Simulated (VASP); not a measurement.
**YCo5: magnetic moments, functional by functional**

Aim: the magnetic moments of YCo5 at several levels of theory. The starting structure is a measured crystal structure from the Crystallography Open Database. The reference starts from ferromagnetic moments.

Main program and level: VASP 6.6.1; Kohn-Sham DFT with plane waves and PAW; PBEsol, LDA, PBE, r2SCAN and PBEsol + spin-orbit coupling.

**1. Starting point**

Symmetry: P6/mmm, No. 191, hexagonal system. The conventional cell has a = 4.942 Å, b = 4.942 Å, c = 3.976 Å, α = 90.00°, β = 90.00°, γ = 120.00°. Nearest to Y lie 18 Co at 2.85 to 3.17 Å. Nearest to Co lie 8 Co at 2.45 to 2.47 Å and 4 Y at 3.17 Å. Co has 9 Co at 2.45 to 2.85 Å and 3 Y at 2.85 Å nearest. Farther neighbours are not listed.

As a file:

```xyz
6
Lattice="4.9420 0.0000 0.0000 -2.4710 4.2799 0.0000 0.0000 0.0000 3.9760" Properties=species:S:1:pos:R:3 pbc="T T T"
Y     0.0000    0.0000    0.0000
Co   -1.2355    2.1399    1.9880
Co    1.2355    2.1399    1.9880
Co    2.4710    0.0000    1.9880
Co    2.4710    1.4266    0.0000
Co    0.0000    2.8533    0.0000
```

**2. Run with PBEsol**

PBEsol restores the gradient expansion of exchange and is tuned for the cells of solids.

INCAR reads:

```
SYSTEM = YCo5
PREC = Accurate
ENCUT = 400
EDIFF = 1E-06
NELM = 150
ISMEAR = 1
SIGMA = 0.1
LREAL = .FALSE.
ALGO = Normal
GGA = PS
NBANDS = 37
ISPIN = 2
MAGMOM = 0 2 2 2 2 2
LMAXMIX = 4
LORBIT = 11
LWAVE = .FALSE.
LCHARG = .FALSE.
KPAR = 4
```

POSCAR reads:

```
YCo5
1.0
    4.9420000000      0.0000000000      0.0000000000
   -2.4710000000      4.2798975455      0.0000000000
    0.0000000000      0.0000000000      3.9760000000
Y Co
1 5
Direct
    0.0000000000      0.0000000000      0.0000000000
    0.0000000000      0.5000000000      0.5000000000
    0.5000000000      0.5000000000      0.5000000000
    0.5000000000      0.0000000000      0.5000000000
    0.6666666667      0.3333333333      0.0000000000
    0.3333333333      0.6666666667      0.0000000000
```

KPOINTS reads:

```
Automatic mesh
0
Gamma
6 6 8
0 0 0
```

The projector-augmented-wave data sets are Y_sv and Co (PBE family, release 64).

Command:

```bash
> mpirun -np 4 vasp_std
```

Output:

```text
[banner, memory and clock lines left out]
running    4 mpi-ranks, on    1 nodes
 distrk:  each k-point on    1 cores,    4 groups
 distr:  one band on    1 cores,    1 groups

 POSCAR found type information on POSCAR Y Co
 POSCAR found :  2 types and       6 ions
|                                                                             |
|               ----> ADVICE to this user running VASP <----                  |
|                                                                             |
|     You enforced a specific xc type in the INCAR file but a different       |
|     [... a line on the potential file left out ...]
|     I HOPE YOU KNOW WHAT YOU ARE DOING!                                     |
|                                                                             |

 LDA part: xc-table for (Slater+PW92), standard interpolation
 POSCAR, INCAR and KPOINTS ok, starting setup
 FFT: planning ... GRIDC
 FFT: planning ... GRID_SOFT
 FFT: planning ... GRID
 WAVECAR not read
 entering main loop
       N       E                     dE             d eps       ncg     rms          rms(c)
DAV:   1     0.386953877160E+03    0.38695E+03   -0.21321E+04  5180   0.157E+03
DAV:   2    -0.200585342716E+02   -0.40701E+03   -0.39257E+03  5180   0.379E+02
DAV:   3    -0.511842464875E+02   -0.31126E+02   -0.28069E+02  5750   0.124E+02
DAV:   4    -0.530975373522E+02   -0.19133E+01   -0.18840E+01  8179   0.255E+01
DAV:   5    -0.531431358353E+02   -0.45598E-01   -0.45539E-01  7191   0.347E+00    0.534E+01
DAV:   6    -0.566878178783E+02   -0.35447E+01   -0.11801E+02  5754   0.125E+02    0.356E+01
DAV:   7    -0.588810121070E+02   -0.21932E+01   -0.70308E+01  6241   0.162E+02    0.441E+01
DAV:   8    -0.458466573075E+02    0.13034E+02   -0.30377E+01  6731   0.817E+01    0.176E+01
DAV:   9    -0.459959791082E+02   -0.14932E+00   -0.53227E+00  6931   0.252E+01    0.165E+01
DAV:  10    -0.458951789274E+02    0.10080E+00   -0.97096E-01  6764   0.139E+01    0.999E+00
DAV:  11    -0.459380805622E+02   -0.42902E-01   -0.52952E-01  6502   0.842E+00    0.588E+00
DAV:  12    -0.458823545770E+02    0.55726E-01   -0.15906E-01  8019   0.794E+00    0.138E+00
DAV:  13    -0.458849044147E+02   -0.25498E-02   -0.47126E-02  6885   0.222E+00    0.101E+00
DAV:  14    -0.458840406231E+02    0.86379E-03   -0.95228E-03  6711   0.204E+00    0.320E-01
DAV:  15    -0.458842873064E+02   -0.24668E-03   -0.17199E-03  6725   0.458E-01    0.230E-01
DAV:  16    -0.458842110428E+02    0.76264E-04   -0.34421E-04  7600   0.283E-01    0.119E-01
DAV:  17    -0.458842790318E+02   -0.67989E-04   -0.11321E-04  7472   0.149E-01    0.928E-02
DAV:  18    -0.458842656553E+02    0.13376E-04   -0.20224E-05  7207   0.802E-02    0.433E-02
DAV:  19    -0.458842618450E+02    0.38102E-05   -0.19604E-05  7597   0.631E-02    0.134E-02
DAV:  20    -0.458842615667E+02    0.27832E-06   -0.28906E-06  3813   0.184E-02
   1 F= -.45884262E+02 E0= -.45883308E+02  d E =-.286046E-02  mag=     7.2975
```

Elapsed: 57 s, on 4 MPI ranks of Intel Xeon Platinum 8375C at 2.90GHz (Ice Lake), shared host; peak memory 1.1 GiB; 3.7 min of CPU time.

Lines that name or quote the potential files are left out of all logs, and their timing lines are given in words.

OUTCAR, selected parts (step 2):

```text
ion  position               nearest neighbor table
   1  0.000  0.000  0.000-   5 2.85   6 2.85   6 2.85   5 2.85   5 2.85   6 2.85   2 3.17   3 3.17
                             2 3.17   2 3.17   2 3.17   3 3.17   3 3.17   3 3.17   4 3.17   4 3.17
   2  0.000  0.500  0.500-   5 2.45   6 2.45   5 2.45   6 2.45   4 2.47   4 2.47   3 2.47   3 2.47
                             1 3.17   1 3.17   1 3.17   1 3.17
   3  0.500  0.500  0.500-   5 2.45   6 2.45   5 2.45   6 2.45   4 2.47   4 2.47   2 2.47   2 2.47
                             1 3.17   1 3.17   1 3.17   1 3.17
   4  0.500  0.000  0.500-   5 2.45   6 2.45   5 2.45   6 2.45   2 2.47   3 2.47   3 2.47   2 2.47
                             1 3.17   1 3.17   1 3.17   1 3.17
   5  0.667  0.333  0.000-   4 2.45   4 2.45   2 2.45   2 2.45   3 2.45   3 2.45   6 2.85   1 2.85
                             6 2.85   1 2.85   1 2.85   6 2.85
   6  0.333  0.667  0.000-   4 2.45   4 2.45   2 2.45   2 2.45   3 2.45   3 2.45   5 2.85   1 2.85
                             5 2.85   1 2.85   1 2.85   5 2.85

  LATTYP: Found a hexagonal cell.
 ALAT       =     4.9420000000
 C/A-ratio  =     0.8045325779

 Subroutine GETGRP returns: Found 24 space group operations
 (whereof 24 operations were pure point group operations)

The static configuration has the point symmetry D_6h.

 Found     35 irreducible k-points:

   k-points           NKPTS =     35   k-points in BZ     NKDIM =     35   number of bands    NBANDS=     37

   dimension x,y,z NGX =    32 NGY =   32 NGZ =   28
   dimension x,y,z NGXF=    64 NGYF=   64 NGZF=   56

   ENCUT  =  400.0 eV  29.40 Ry    5.42 a.u.   8.06  8.06  6.48*2*pi/ulx,y,z

   NELECT =      56.0000    total number of electrons

 k-points in reciprocal lattice and weights: Automatic mesh
   0.00000000  0.00000000  0.00000000       0.003
   0.16666667 -0.00000000  0.00000000       0.021
   0.33333333  0.00000000  0.00000000       0.021
   0.50000000  0.00000000  0.00000000       0.010
   0.16666667  0.16666667  0.00000000       0.021
   0.33333333  0.16666667  0.00000000       0.042
   0.33333333  0.33333333  0.00000000       0.007
   0.00000000  0.00000000  0.12500000       0.007
   0.16666667 -0.00000000  0.12500000       0.042
[...]
0.33333333  0.16666667  0.50000000       0.042
   0.33333333  0.33333333  0.50000000       0.007

 average (electrostatic) potential at core
       1 -32.1333       2 -80.7332       3 -80.7332       4 -80.7332       5 -80.7211
       6 -80.7211

 E-fermi :   7.5541

 spin component 1
 k-point     1 :       0.0000    0.0000    0.0000
  band No.  band energies     occupation
    ...
     26       6.2136      1.00000
     27       6.2136      1.00000
     28       7.0613      1.00000
     29       7.0716      1.00000
     30       7.0716      1.00000
     31       8.5286     -0.00000
     32       8.7331     -0.00000
     33       8.7331     -0.00000
     34       8.9818     -0.00000
     35       9.6047      0.00000
    ...

 k-point     2 :       0.1667   -0.0000    0.0000
  band No.  band energies     occupation
    ...
     27       6.1908      1.00000
     28       6.7104      1.00000
     29       6.8000      1.00000
     30       7.0720      1.00000
     31       7.2677      1.00020
     32       8.6695     -0.00000
     33       8.7612     -0.00000
     34       9.1649     -0.00000
     35      10.1642      0.00000
     36      10.2622      0.00000
    ...

 k-point     3 :       0.3333    0.0000    0.0000
  band No.  band energies     occupation
    ...
     27       6.1206      1.00000
     28       6.1244      1.00000
     29       6.2678      1.00000
     30       6.4467      1.00000
     31       7.0731      1.00000
     32       7.9538     -0.00000
     33       8.7210     -0.00000
     34       9.4283     -0.00000
     35      10.2455      0.00000
     36      10.4966      0.00000
    ...

 k-point     4 :       0.5000    0.0000    0.0000
  band No.  band energies     occupation
    ...
     27       6.0612      1.00000
     28       6.0700      1.00000
     29       6.1039      1.00000
     30       6.2000      1.00000
     31       7.0738      1.00000
     32       7.6798     -0.03530
     33       8.8010     -0.00000
     34       9.5437     -0.00000
     35      10.1497      0.00000
     36      10.5204      0.00000
    ...

 k-point     5 :       0.1667    0.1667    0.0000
  band No.  band energies     occupation
    ...
     27       6.1363      1.00000
     28       6.2743      1.00000
     29       6.3431      1.00000
     30       6.8263      1.00000
     31       7.0724      1.00000
     32       7.6006      0.14978
     33       9.1194     -0.00000
     34       9.4028     -0.00000
     35      10.2185      0.00000
     36      10.4840      0.00000
    ...

 k-point     6 :       0.3333    0.1667    0.0000
  band No.  band energies     occupation
    ...
     28       6.0541      1.00000
     29       6.1345      1.00000
     30       6.3783      1.00000
     31       7.0728      1.00000
     32       7.1297      1.00000
     33       9.1648     -0.00000
     34       9.7035      0.00000
     35      10.2515      0.00000
     36      10.4550      0.00000
     37      11.1109      0.00000

  Total       -4.9204990     -4.9204990     -5.6899272      0.0000000      0.0000000      0.0000000
  in kB      -93.7426528    -93.7426528   -108.4013775      0.0000000      0.0000000      0.0000000
  external PRESSURE =     -98.6288944 kB  Pullay stress =       0.0000000 kB

  energy-cutoff  :      400.00
  volume of cell :       84.10
      direct lattice vectors                 reciprocal lattice vectors
     4.942000000  0.000000000  0.000000000     0.202347228  0.116825226  0.000000000
    -2.471000000  4.279897545  0.000000000     0.000000000  0.233650453  0.000000000
     0.000000000  0.000000000  3.976000000     0.000000000  0.000000000  0.251509054

 POSITION                                       TOTAL-FORCE (eV/Angst)
 -----------------------------------------------------------------------------------
      0.00000      0.00000      0.00000        -0.000000      0.000000      0.000000
     -1.23550      2.13995      1.98800        -0.000000      0.000000      0.000000
      1.23550      2.13995      1.98800        -0.000000      0.000000      0.000000
      2.47100      0.00000      1.98800        -0.000000      0.000000      0.000000
      2.47100      1.42663      0.00000         0.000000     -0.000000      0.000000
     -0.00000      2.85327      0.00000        -0.000000      0.000000     -0.000000
 -----------------------------------------------------------------------------------
    total drift:                               -0.000000      0.000000     -0.000000

  FREE ENERGIE OF THE ION-ELECTRON SYSTEM (eV)
  ---------------------------------------------------
  free  energy   TOTEN  =       -45.8842615667 eV

  energy  without entropy=      -45.8814011068  energy(sigma->0) =      -45.88330808

 total charge
# of ion       s       p       d       f       tot
--------------------------------------------------
    1        2.228   6.406   1.017   0.048   9.699
    2        0.508   0.471   7.221   0.000   8.199
    3        0.508   0.471   7.221   0.000   8.199
    4        0.508   0.471   7.221   0.000   8.199
    5        0.504   0.455   7.252   0.000   8.211
    6        0.504   0.455   7.252   0.000   8.211
--------------------------------------------------
tot          4.759   8.728  37.182   0.048  50.718

 magnetization (x)
# of ion       s       p       d       f       tot
--------------------------------------------------
    1       -0.013  -0.077  -0.214  -0.002  -0.306
    2       -0.004  -0.031   1.610   0.000   1.574
    3       -0.004  -0.031   1.610   0.000   1.574
    4       -0.004  -0.031   1.610   0.000   1.574
    5        0.003  -0.036   1.568   0.000   1.535
    6        0.003  -0.036   1.568   0.000   1.535
--------------------------------------------------
tot         -0.018  -0.242   7.750  -0.002   7.488

[... 6 further parts left out ...]
```

The PAW data sets were made with PBE, which is usual practice but a small mismatch for other functionals. At this level the cell is under a tension of 9.9 GPa, so at these settings it is away from equilibrium.

PBEsol: the moments inside the Co spheres have a mean size of 1.56 μB, and the cell carries 7.30 μB, with no gap.

**3. Run with LDA**

LDA, the lowest rung, knows the local density alone.

INCAR, as its differences from that of step 2:

```diff
@@ -9,3 +9,3 @@
 ALGO = Normal
-GGA = PS
+GGA = CA
 NBANDS = 37
```

POSCAR is that of step 2.

KPOINTS is that of step 2.

PAW data sets: Y_sv and Co (LDA family, release 64).

Command:

```bash
> mpirun -np 4 vasp_std
```

Output:

```text
[banner, memory and clock lines left out]
running    4 mpi-ranks, on    1 nodes
[...]
LDA part: xc-table for (Slater(with rela. corr.)+CA(PZ))
 , standard interpolation
 POSCAR, INCAR and KPOINTS ok, starting setup
[...]
entering main loop
       N       E                     dE             d eps       ncg     rms          rms(c)
DAV:   1     0.389805633369E+03    0.38981E+03   -0.21312E+04  5180   0.158E+03
DAV:   2    -0.211123985767E+02   -0.41092E+03   -0.39688E+03  5185   0.381E+02
DAV:   3    -0.524042126449E+02   -0.31292E+02   -0.28238E+02  5746   0.126E+02
DAV:   4    -0.543381442877E+02   -0.19339E+01   -0.19023E+01  8299   0.258E+01
[...]
DAV:  20    -0.477594110652E+02    0.20346E-05   -0.55239E-05  6371   0.770E-02    0.316E-02
DAV:  21    -0.477594151364E+02   -0.40712E-05   -0.10190E-05  5657   0.504E-02    0.974E-03
DAV:  22    -0.477594151008E+02    0.35670E-07   -0.89402E-07  2725   0.127E-02
   1 F= -.47759415E+02 E0= -.47758892E+02  d E =-.156806E-02  mag=     6.8330
```

Elapsed: 60 s, on 4 MPI ranks; peak memory 0.99 GiB; 4 min of CPU time.

From OUTCAR (step 3):

```text
  Total       -8.1760503     -8.1760503     -9.0832567      0.0000000      0.0000000      0.0000000
  in kB     -155.7656334   -155.7656334   -173.0492329      0.0000000      0.0000000      0.0000000
  external PRESSURE =    -161.5268332 kB  Pullay stress =       0.0000000 kB

 POSITION                                       TOTAL-FORCE (eV/Angst)
 -----------------------------------------------------------------------------------
      0.00000      0.00000      0.00000        -0.000000     -0.000000      0.000000
     -1.23550      2.13995      1.98800        -0.000000     -0.000000      0.000000
      1.23550      2.13995      1.98800        -0.000000     -0.000000      0.000000
      2.47100      0.00000      1.98800        -0.000000     -0.000000      0.000000
      2.47100      1.42663      0.00000        -0.000000      0.000000      0.000000
     -0.00000      2.85327      0.00000         0.000000      0.000000     -0.000000
 -----------------------------------------------------------------------------------
    total drift:                               -0.000000      0.000000     -0.000000

  FREE ENERGIE OF THE ION-ELECTRON SYSTEM (eV)
  ---------------------------------------------------
  free  energy   TOTEN  =       -47.7594151008 eV

  energy  without entropy=      -47.7578470440  energy(sigma->0) =      -47.75889242

 magnetization (x)
# of ion       s       p       d       f       tot
--------------------------------------------------
    1       -0.014  -0.060  -0.170  -0.001  -0.245
    2       -0.005  -0.022   1.474   0.000   1.447
    3       -0.005  -0.022   1.474   0.000   1.447
    4       -0.005  -0.022   1.474   0.000   1.447
    5        0.004  -0.027   1.447   0.000   1.424
    6        0.004  -0.027   1.447   0.000   1.424
--------------------------------------------------
tot         -0.020  -0.180   7.145  -0.001   6.945

[... 2 parts as in an earlier step ...]

[... 1 further part left out ...]
[key lines of the parts left out:]
E-fermi :   7.3872
```

LDA: the moments inside the Co spheres have a mean size of 1.44 μB, and the cell carries 6.83 μB, with no gap.

**4. Run with PBE**

PBE, the usual starting point, adds the gradient of the density.

INCAR, as its differences from that of step 3:

```diff
@@ -9,3 +9,3 @@
 ALGO = Normal
-GGA = CA
+GGA = PE
 NBANDS = 37
```

POSCAR is that of step 3.

KPOINTS is that of step 3.

The projector-augmented-wave data sets are Y_sv and Co (PBE family, release 64).

Command:

```bash
> mpirun -np 4 vasp_std
```

Output:

```text
[banner, memory and clock lines left out]
running    4 mpi-ranks, on    1 nodes
[...]
LDA part: xc-table for (Slater+PW92), standard interpolation
 POSCAR, INCAR and KPOINTS ok, starting setup
[...]
entering main loop
       N       E                     dE             d eps       ncg     rms          rms(c)
DAV:   1     0.389835228207E+03    0.38984E+03   -0.21388E+04  5180   0.157E+03
DAV:   2    -0.157220092195E+02   -0.40556E+03   -0.39120E+03  5180   0.378E+02
DAV:   3    -0.463163418229E+02   -0.30594E+02   -0.27612E+02  5724   0.123E+02
DAV:   4    -0.481796826797E+02   -0.18633E+01   -0.18342E+01  8252   0.249E+01
[...]
DAV:  18    -0.422340256468E+02    0.75616E-05   -0.20920E-05  6690   0.553E-02    0.330E-02
DAV:  19    -0.422340226475E+02    0.29993E-05   -0.82485E-06  6354   0.290E-02    0.923E-03
DAV:  20    -0.422340226018E+02    0.45695E-07   -0.14642E-06  3013   0.205E-02
   1 F= -.42234023E+02 E0= -.42233040E+02  d E =-.294785E-02  mag=     7.2988
```

Run time: 53 s. Hardware: 4 MPI ranks; peak memory 1.1 GiB; 3.4 min of CPU time.

Parts of OUTCAR (step 4):

```text
  Total       -1.3607946     -1.3607946     -1.8498070      0.0000000     -0.0000000     -0.0000000
  in kB      -25.9251145    -25.9251145    -35.2415098      0.0000000     -0.0000000     -0.0000000
  external PRESSURE =     -29.0305796 kB  Pullay stress =       0.0000000 kB

 POSITION                                       TOTAL-FORCE (eV/Angst)
 -----------------------------------------------------------------------------------
      0.00000      0.00000      0.00000        -0.000000     -0.000000      0.000000
     -1.23550      2.13995      1.98800        -0.000000     -0.000000      0.000000
      1.23550      2.13995      1.98800        -0.000000     -0.000000      0.000000
      2.47100      0.00000      1.98800        -0.000000     -0.000000      0.000000
      2.47100      1.42663      0.00000        -0.000000      0.000000      0.000000
     -0.00000      2.85327      0.00000         0.000000     -0.000000     -0.000000
 -----------------------------------------------------------------------------------
    total drift:                               -0.000000      0.000000     -0.000000

  FREE ENERGIE OF THE ION-ELECTRON SYSTEM (eV)
  ---------------------------------------------------
  free  energy   TOTEN  =       -42.2340226018 eV

  energy  without entropy=      -42.2310747480  energy(sigma->0) =      -42.23303998

 magnetization (x)
# of ion       s       p       d       f       tot
--------------------------------------------------
    1       -0.013  -0.081  -0.224  -0.002  -0.321
    2       -0.004  -0.034   1.623   0.000   1.585
    3       -0.004  -0.034   1.623   0.000   1.585
    4       -0.004  -0.034   1.623   0.000   1.585
    5        0.004  -0.039   1.580   0.000   1.544
    6        0.004  -0.039   1.580   0.000   1.544
--------------------------------------------------
tot         -0.017  -0.262   7.805  -0.002   7.524

[... 2 parts as in an earlier step ...]

[... 1 further part left out ...]
[key lines of the parts left out:]
E-fermi :   7.7328
```

PBE: the moments inside the Co spheres have a mean size of 1.57 μB, and the cell carries 7.30 μB, with no gap.

[end of part 1 of 2]

[Lines on the potential files, build, host, timing and source positions are cut from VASP's logs without a mark.]

[Logs are printed without paths, hosts, clocks, repeated set-up lines and the standing remarks that a program may print on its own settings, such as how far it seeks lower states.]

[Hosts, paths, dates, database ids (printed as entryN), source tags and the programs' standing remarks are cut or masked in the printed files.]
